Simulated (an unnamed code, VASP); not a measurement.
# Cross-check of CuSe2O5 between VASP and the unnamed code, part 2 of 2

Aim: how closely do two programs agree when they are given the same cell, functional and k mesh? The cell is taken from a series of runs on this material, whose earlier steps may have relaxed, scaled, displaced or heated it; both programs get it as it stands.

VASP 6.6.1 and the unnamed code.

So far: Set-up; the unnamed code: single point, PBEsol, DFT+U.

### Step 3. VASP: single point, PBEsol, DFT+U

Level of this step: PBEsol, DFT+U (Cu d 6 eV), spin-polarised from a ferromagnetic start; plane waves and PAW (Cu, Se, O) (VASP).

The same cell, functional, mesh and smearing now go to VASP, with its own data sets.

Lines of VASP's logs that name or quote its potential files are left out.

File INCAR:

```
SYSTEM = CuSe2O5
PREC = Accurate
ENCUT = 520
EDIFF = 1E-06
NELM = 200
ISMEAR = -1
SIGMA = 0.05
LREAL = .FALSE.
ALGO = Normal
GGA = PS
NBANDS = 79
ISPIN = 2
MAGMOM = 0.63 0.63 0.01 0.01 0.01 0.01 0.02 0.02 0.06 0.06 0.06 0.06 0.06 0.06 0.06 0.06
LDAU = .TRUE.
LDAUTYPE = 2
LDAUL = 2 -1 -1
LDAUU = 6 0 0
LDAUJ = 0 0 0
LDAUPRINT = 1
LASPH = .TRUE.
LMAXMIX = 4
LORBIT = 11
LWAVE = .FALSE.
LCHARG = .FALSE.
ISIF = 2
GGA_COMPAT = .FALSE.
KPAR = 4
```

File POSCAR:

```
CuSe2O5
1.0
    6.1934500000     -2.4349500000      0.0000000000
    6.1934500000      2.4349500000      0.0000000000
   -2.9876642322      0.0000000000      7.4122284993
Cu Se O
2 4 10
Direct
    0.5000000000      0.5000000000      0.5000000000
    0.5000000000      0.5000000000      0.0000000000
    0.0754000000      0.2044000000      0.8298300000
    0.7956000000      0.9246000000      0.6701700000
    0.9246000000      0.7956000000      0.1701700000
    0.2044000000      0.0754000000      0.3298300000
    0.1180000000      0.8820000000      0.7500000000
    0.8820000000      0.1180000000      0.2500000000
    0.8503000000      0.4009000000      0.6593000000
    0.5991000000      0.1497000000      0.8407000000
    0.1497000000      0.5991000000      0.3407000000
    0.4009000000      0.8503000000      0.1593000000
    0.8537000000      0.3987000000      0.9874000000
    0.6013000000      0.1463000000      0.5126000000
    0.1463000000      0.6013000000      0.0126000000
    0.3987000000      0.8537000000      0.4874000000
```

File KPOINTS:

```
Automatic mesh
0
Gamma
8 8 4
0 0 0
```

The projector-augmented-wave data sets are Cu, Se and O (PBE family, release 64).

Command:

```bash
$ mpirun -np 4 vasp_std
```

Numbers of over 12 decimals in the logs are rounded to 6 here.

The log of the run:

```text
[banner, memory and clock lines left out]
running    4 mpi-ranks, on    1 nodes
 distrk:  each k-point on    1 cores,    4 groups
 distr:  one band on    1 cores,    1 groups

 POSCAR found type information on POSCAR CuSeO
 POSCAR found :  3 types and      16 ions
|                                                                             |
|               ----> ADVICE to this user running VASP <----                  |
|                                                                             |
|     You enforced a specific xc type in the INCAR file but a different       |
|     [... a line on the potential file left out ...]
|     I HOPE YOU KNOW WHAT YOU ARE DOING!                                     |
|                                                                             |

 LDA part: xc-table for (Slater+PW92), standard interpolation
 POSCAR, INCAR and KPOINTS ok, starting setup
 FFT: planning ... GRIDC
 FFT: planning ... GRID_SOFT
 FFT: planning ... GRID
 WAVECAR not read
 entering main loop
       N       E                     dE             d eps       ncg     rms          rms(c)
DAV:   1     0.127842955631E+04    0.12784E+04   -0.46232E+04 24692   0.145E+03
DAV:   2     0.120635736290E+03   -0.11578E+04   -0.10354E+04 27520   0.408E+02
DAV:   3    -0.861995098587E+02   -0.20684E+03   -0.19648E+03 28495   0.175E+02
DAV:   4    -0.987050720243E+02   -0.12506E+02   -0.12252E+02 32816   0.475E+01
DAV:   5    -0.990842874987E+02   -0.37922E+00   -0.37796E+00 30168   0.892E+00    0.358E+01
DAV:   6    -0.833962085094E+02    0.15688E+02   -0.52313E+01 38781   0.831E+01    0.154E+01
DAV:   7    -0.846423286168E+02   -0.12461E+01   -0.12385E+01 37400   0.360E+01    0.961E+00
DAV:   8    -0.850548267037E+02   -0.41250E+00   -0.40986E+00 37649   0.404E+01    0.734E+00
DAV:   9    -0.846440950234E+02    0.41073E+00   -0.16328E+00 36395   0.324E+01    0.261E+00
DAV:  10    -0.846041434899E+02    0.39952E-01   -0.46579E-01 38144   0.894E+00    0.464E-01
DAV:  11    -0.846130708826E+02   -0.89274E-02   -0.80145E-02 36138   0.162E+00    0.304E-01
DAV:  12    -0.846140237447E+02   -0.95286E-03   -0.24165E-03 36688   0.588E-01    0.140E-01
DAV:  13    -0.846141482288E+02   -0.12448E-03   -0.57480E-04 34593   0.121E-01    0.714E-02
DAV:  14    -0.846142311295E+02   -0.82901E-04   -0.13466E-04 35418   0.869E-02    0.257E-02
DAV:  15    -0.846142526332E+02   -0.21504E-04   -0.27173E-05 36888   0.944E-02    0.115E-02
DAV:  16    -0.846142566511E+02   -0.40179E-05   -0.98622E-06 35474   0.289E-02    0.669E-03
DAV:  17    -0.846142570574E+02   -0.40624E-06   -0.58401E-07 18672   0.761E-03
   1 F= -.84614257E+02 E0= -.84614257E+02  d E =-.699548E-07  mag=     2.0000
```

Parts of OUTCAR (step 3):

```text
ion  position               nearest neighbor table
   1  0.500  0.500  0.500-   9 1.94  11 1.94  14 1.95  16 1.95
   2  0.500  0.500  0.000-  10 1.94  12 1.94  13 1.95  15 1.95
   3  0.075  0.204  0.830-   9 1.66  13 1.67   7 1.84
   4  0.796  0.925  0.670-  10 1.66  14 1.67   7 1.84
   5  0.925  0.796  0.170-  11 1.66  15 1.67   8 1.84
   6  0.204  0.075  0.330-  12 1.66  16 1.67   8 1.84
   7  0.118  0.882  0.750-   3 1.84   4 1.84
   8  0.882  0.118  0.250-   5 1.84   6 1.84
   9  0.850  0.401  0.659-   3 1.66   1 1.94
  10  0.599  0.150  0.841-   4 1.66   2 1.94
  11  0.150  0.599  0.341-   5 1.66   1 1.94
  12  0.401  0.850  0.159-   6 1.66   2 1.94
  13  0.854  0.399  0.987-   3 1.67   2 1.95
  14  0.601  0.146  0.513-   4 1.67   1 1.95
  15  0.146  0.601  0.013-   5 1.67   2 1.95
  16  0.399  0.854  0.487-   6 1.67   1 1.95

  LATTYP: Found a base centered monoclinic cell.
 ALAT       =    12.3869000000
 B/A-ratio  =     0.3931492141
 C/A-ratio  =     0.6451735301
 COS(beta)  =    -0.3738458941

 Subroutine GETGRP returns: Found  4 space group operations
 (whereof  2 operations were pure point group operations)

The static configuration has the point symmetry S_2 .
 The point group associated with its full space group is C_2h.

 Found     78 irreducible k-points:

   k-points           NKPTS =     78   k-points in BZ     NKDIM =     78   number of bands    NBANDS=     79

   dimension x,y,z NGX =    50 NGY =   50 NGZ =   60
   dimension x,y,z NGXF=   100 NGYF=  100 NGZF=  120

   ENCUT  =  520.0 eV  38.22 Ry    6.18 a.u.  12.37 12.37 14.86*2*pi/ulx,y,z

   NELECT =     106.0000    total number of electrons

 k-points in reciprocal lattice and weights: Automatic mesh
   0.00000000  0.00000000  0.00000000       0.004
   0.12500000  0.00000000  0.00000000       0.016
   0.25000000  0.00000000  0.00000000       0.016
   0.37500000  0.00000000 -0.00000000       0.016
   0.50000000  0.00000000  0.00000000       0.008
   0.12500000  0.12500000  0.00000000       0.008
   0.25000000  0.12500000 -0.00000000       0.016
   0.37500000  0.12500000  0.00000000       0.016
   0.50000000  0.12500000  0.00000000       0.016
[...]
11 -72.5622      12 -72.5622      13 -72.5944      14 -72.5944      15 -72.5944
      16 -72.5944

 E-fermi :   2.7806

 spin component 1
 k-point     1 :       0.0000    0.0000    0.0000
  band No.  band energies     occupation
    ...
     50       0.6946      1.00000
     51       0.7572      1.00000
     52       0.8042      1.00000
     53       1.1508      1.00000
     54       1.6543      1.00000
     55       5.1516      0.00000
     56       5.9329      0.00000
     57       6.6185      0.00000
     58       6.8658      0.00000
     59       6.9142      0.00000
    ...

 k-point     2 :       0.1250    0.0000    0.0000
  band No.  band energies     occupation
    ...
     50       0.7115      1.00000
     51       0.8119      1.00000
     52       0.8297      1.00000
     53       1.1426      1.00000
     54       1.7425      1.00000
     55       5.1148      0.00000
     56       5.8992      0.00000
     57       6.6614      0.00000
     58       6.7425      0.00000
     59       7.0392      0.00000
    ...

 k-point     3 :       0.2500    0.0000    0.0000
  band No.  band energies     occupation
    ...
     50       0.7554      1.00000
     51       0.8345      1.00000
     52       1.0032      1.00000
     53       1.1249      1.00000
     54       1.9038      1.00000
     55       5.0544      0.00000
     56       5.7888      0.00000
     57       6.6807      0.00000
     58       6.7815      0.00000
     59       7.1673      0.00000
    ...

 k-point     4 :       0.3750    0.0000   -0.0000
  band No.  band energies     occupation
    ...
     50       0.8219      1.00000
     51       0.8515      1.00000
     52       1.1104      1.00000
     53       1.1683      1.00000
     54       1.9969      1.00000
     55       5.0264      0.00000
     56       5.6555      0.00000
     57       6.7734      0.00000
     58       6.9659      0.00000
     59       7.2036      0.00000
    ...

 k-point     5 :       0.5000    0.0000    0.0000
  band No.  band energies     occupation
    ...
     50       0.8570      1.00000
     51       0.8733      1.00000
     52       1.1076      1.00000
     53       1.2286      1.00000
     54       2.0171      1.00000
     55       5.0224      0.00000
     56       5.5983      0.00000
     57       6.8813      0.00000
     58       7.0994      0.00000
     59       7.2429      0.00000
    ...

 k-point     6 :       0.1250    0.1250    0.0000
  band No.  band energies     occupation
    ...
     50       0.6735      1.00000
     51       0.7899      1.00000
     52       0.8600      1.00000
     53       1.1468      1.00000
     54       1.7190      1.00000
     55       5.1891      0.00000
     56       5.7973      0.00000
     57       6.6182      0.00000
     58       6.8825      0.00000
     59       6.9842      0.00000
    ...

  Total        0.4967492      3.5513872      5.1981298      0.0000000      0.0000000     -2.4346470
  in kB        3.5599694     25.4511332     37.2525689      0.0000000      0.0000000    -17.4479783
  external PRESSURE =      22.0878905 kB  Pullay stress =       0.0000000 kB

  energy-cutoff  :      520.00
  volume of cell :      223.56
      direct lattice vectors                 reciprocal lattice vectors
     6.193450000 -2.434950000  0.000000000     0.080730449 -0.205343026  0.032540210
     6.193450000  2.434950000  0.000000000     0.080730449  0.205343026  0.032540210
    -2.987664232  0.000000000  7.412228499     0.000000000  0.000000000  0.134912193

 POSITION                                       TOTAL-FORCE (eV/Angst)
 -----------------------------------------------------------------------------------
      4.69962      0.00000      3.70611         0.000000      0.000000     -0.000000
      6.19345      0.00000      0.00000         0.000000      0.000000     -0.000000
     -0.74633      0.31411      6.15089         0.507899     -0.789090      0.191040
      8.65173      0.31411      4.96745        -0.507899     -0.789090     -0.191040
     10.14556     -0.31411      1.26134        -0.507899      0.789090     -0.191040
      0.74751     -0.31411      2.44478         0.507899      0.789090      0.191040
      3.95270      1.86030      5.55917         0.000000     -0.419698     -0.000000
      5.44653     -1.86030      1.85306         0.000000      0.419698     -0.000000
      5.77948     -1.09427      4.88688         0.044896      0.665275     -0.837808
      2.12593     -1.09427      6.23146        -0.044896      0.665275      0.837808
      3.61976      1.09427      2.52535        -0.044896     -0.665275      0.837808
      7.27331      1.09427      1.18077         0.044896     -0.665275     -0.837808
      4.80666     -1.10790      7.31883        -0.541383      0.684386      0.664295
      3.09875     -1.10790      3.79951         0.541383      0.684386     -0.664295
      4.59258      1.10790      0.09339         0.541383     -0.684386     -0.664295
      6.30049      1.10790      3.61272        -0.541383     -0.684386      0.664295
 -----------------------------------------------------------------------------------
    total drift:                                0.000000     -0.000000     -0.000000

  FREE ENERGIE OF THE ION-ELECTRON SYSTEM (eV)
  ---------------------------------------------------
  free  energy   TOTEN  =       -84.6142570574 eV

  energy  without entropy=      -84.6142569874  energy(sigma->0) =      -84.61425702

 total charge
# of ion       s       p       d       tot
------------------------------------------
    1        0.331   0.363   9.151   9.845
    2        0.331   0.363   9.151   9.845
    3        1.511   1.997   0.377   3.885
    4        1.511   1.997   0.377   3.885
    5        1.511   1.997   0.377   3.885
    6        1.511   1.997   0.377   3.885
    7        1.588   3.416   0.000   5.004
    8        1.588   3.416   0.000   5.004
    9        1.576   3.460   0.000   5.036
   10        1.576   3.460   0.000   5.036
   11        1.576   3.460   0.000   5.036
   12        1.576   3.460   0.000   5.036
   13        1.575   3.456   0.000   5.032
   14        1.575   3.456   0.000   5.032
   15        1.575   3.456   0.000   5.032
   16        1.575   3.456   0.000   5.032
--------------------------------------------------
tot         22.487  43.210  19.809  85.507

 magnetization (x)
# of ion       s       p       d       tot
------------------------------------------
    1       -0.002  -0.000   0.698   0.696
    2       -0.002  -0.000   0.698   0.696
    3        0.000   0.015   0.004   0.019
    4        0.000   0.015   0.004   0.019
    5        0.000   0.015   0.004   0.019
    6        0.000   0.015   0.004   0.019
    7       -0.000   0.013   0.000   0.012
    8       -0.000   0.013   0.000   0.012
    9        0.005   0.049   0.000   0.054
   10        0.005   0.049   0.000   0.054
   11        0.005   0.049   0.000   0.054
   12        0.005   0.049   0.000   0.054
   13        0.005   0.049   0.000   0.053
   14        0.005   0.049   0.000   0.053
   15        0.005   0.049   0.000   0.053
   16        0.005   0.049   0.000   0.053
--------------------------------------------------
tot          0.035   0.475   1.411   1.921

[... 6 further parts left out ...]
```

The magnetic state follows from one typed start and may not be the lowest.

### Step 4. Differences

Known differences besides the potentials themselves: VASP starts from the moments at which the unnamed code ended; U acts on the PAW sphere in VASP and on atomic orbitals in the unnamed code, so only states and trends compare; the data sets hold 162 valence electrons in the unnamed code (on its default PAW (the set named soft_2) files) and 106 in VASP; the cutoff is 420 eV in the unnamed code and 520 eV in VASP; the unnamed code makes its cores anew for this functional, VASP keeps those of its PBE data sets; site moments are counted in spheres of each program's own size. Total energies have different zeros and are not compared.

The two programs side by side:

```csv
quantity,unnamed code,VASP,difference
total moment (μB),2.00,2.00,0.00
moment on Cu1 (μB),0.63,0.70,-0.07
moment on Cu2 (μB),0.63,0.70,-0.07
moment on O10 (μB),0.06,0.05,+0.01
moment on O9 (μB),0.06,0.05,+0.01
moment on O12 (μB),0.06,0.05,+0.01
moment on O11 (μB),0.06,0.05,+0.01
moment on O14 (μB),0.06,0.05,+0.01
moment on O13 (μB),0.06,0.05,+0.01
```

### Step 5. What came out

```
difference in total moment (single point, PBEsol, DFT+U) : -2.0e-5 μB
```

**Reading.** The difference in total moment is -2.0e-5 μB (single point, PBEsol, DFT+U). The data sets hold unlike numbers of valence electrons (162 in the unnamed code and 106 in VASP), so part of the differences may come from the potentials. How closely two codes agree says nothing of how well the functional describes the real material.

[Lines on the potential files, build, host, timing and source positions are cut from VASP's logs without a mark.]

[Logs are printed without paths, hosts, clocks, repeated set-up lines and the standing remarks that a program may print on its own settings, such as how far it seeks lower states.]

[Hosts, paths, dates, database ids (printed as entryN), source tags and the programs' standing remarks are cut or masked in the printed files.]

[VASP runs that did not converge can be left out without a line of their own.]
